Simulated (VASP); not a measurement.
Write the native input for VASP 6.6.1 that does the following.

| Property | Result |
| --- | --- |
| Task | single point |
| Functional | PBE |
| Potentials or basis | VASP PAW PBE potentials, release 64 (P, K_sv, Be) |
| Cutoff | 520 eV |
| k mesh | 3 × 2 × 2 |
| Occupations | methfessel-paxton, width 0.15 eV |
| Spin | no spin polarisation |
| Dipole correction | no |
| Further INCAR settings | ALGO = Fast; EDIFF = 1e-07; NBANDS = 56 |

The structure of K7Be2P4 (a cell with a defect) lies in POSCAR:

```
K7Be2P4
1.0
    5.6175939400      0.0000000000      0.0000000000
   -5.6175939400      9.7299581100     -0.0000019300
    0.0000000000     -3.2433177000      8.4216966400
P K Be
4 7 2
Direct
    0.1273165413      0.0912920436      0.2572516286
    0.8740169026      0.4096875068      0.7437326537
    0.0911071034      0.5542920591      0.2089112378
    0.9100993092      0.9467384829      0.7920851477
    0.4005588527      0.3794515955      0.1192202445
    0.6006866389      0.1215096054      0.8817268719
    0.1761737839      0.1997053886      0.6280670762
    0.8250671285      0.3012275574      0.3729176810
    0.4040293960      0.8738844671      0.1599893399
    0.5972759477      0.6270931615      0.8407696825
    0.0010453351      0.7507513560      0.5005030018
    0.0139157422      0.0135878438      0.0246461058
   -0.0125660218      0.4874514288     -0.0236597289
```

These files were run (other wordings do the same):

INCAR

```
PREC = Accurate
ENCUT = 520
EDIFF = 1E-7
ISMEAR = 1
SIGMA = 0.15
LREAL = F
LASPH = T
NELM = 60
ALGO = Fast
ISIF = 2
LWAVE = F
LCHARG = T
GGA = PE
LELF = T
LVHAR = T
NBANDS = 56
```

KPOINTS

```
regular mesh
0
Gamma
  3 2 2
```

Potentials or basis: VASP PAW PBE potentials, release 64 (P, K_sv, Be).

Command:

```sh
$ cat potpaw_PBE.64/P/POTCAR potpaw_PBE.64/K_sv/POTCAR potpaw_PBE.64/Be/POTCAR > POTCAR
$ mpirun -np 1 vasp_std > vasp.out
```

It gave:

```yaml
Pressure: 0.4 GPa
Largest_force: 0.010 eV/Å
Band_gap_on_the_k_mesh: none (metal or under the smearing width)
```

Caveat: the k mesh is coarse (spacing up to 0.44 Å⁻¹), so the values aren't converged.

It took 7.3 min on 1 thread of Intel(R) Xeon(R) 6975P-C (Granite Rapids), with other jobs on the host, peak memory 0.62 GiB.
